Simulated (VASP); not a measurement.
Wanted: the native input for a VASP 6.6.1 run.

| Quantity | Value |
| --- | --- |
| Task | single point |
| Functional | PBE |
| Potentials or basis | VASP PAW PBE potentials, release 64 (Zr_sv, As) |
| Cutoff | 520 eV |
| k mesh | 8 × 8 × 8 |
| Occupations | fermi-dirac, width 0.05 eV |
| Spin | no spin polarisation |
| Further INCAR settings | ALGO = Normal; EDIFF = 1e-07; NBANDS = 16 |

The structure of ZrAs lies in POSCAR:

```
ZrAs
1.0
    0.0000000000      2.7296478002      2.7296478002
    2.7296478002      0.0000000000      2.7296478002
    2.7296478002      2.7296478002      0.0000000000
Zr As
1 1
Direct
    0.4965580000      0.4967050000      0.5026770000
    0.0099560000     -0.0182350000      0.0004260000
```

The cell comes from a database or a generator and needn't be the stable form of this composition.

The cell isn't the ideal one: atoms moved at random, drawn with an rms of 0.05 Å.

These files were run (other wordings do the same):

INCAR

```
SYSTEM = ZrAs
PREC = Accurate
ENCUT = 520
EDIFF = 1E-7
ISMEAR = -1
SIGMA = 0.05
LREAL = .FALSE.
LASPH = .TRUE.
NELM = 80
ALGO = Normal
ISIF = 2
LWAVE = .FALSE.
LCHARG = .TRUE.
GGA = PE
LELF = .TRUE.
LVHAR = .TRUE.
NBANDS = 16
```

KPOINTS

```
Automatic mesh
0
G
  8 8 8
  0 0 0
```

Potentials or basis: VASP PAW PBE potentials, release 64 (Zr_sv, As).

Command:

```bash
$ cat potpaw_PBE.64/Zr_sv/POTCAR potpaw_PBE.64/As/POTCAR > POTCAR
$ mpirun -np 1 vasp_std > vasp.out
```

Results of the run:

```json
{
 "Pressure": "0.9 GPa",
 "Largest force": "0.457 eV/Å",
 "Band gap on the k mesh": "none (metal or under the smearing width)"
}
```

Wall time 2.4 min on 1 thread of Intel(R) Xeon(R) Platinum 8488C (Sapphire Rapids) (shared host), peak memory 0.3 GiB.
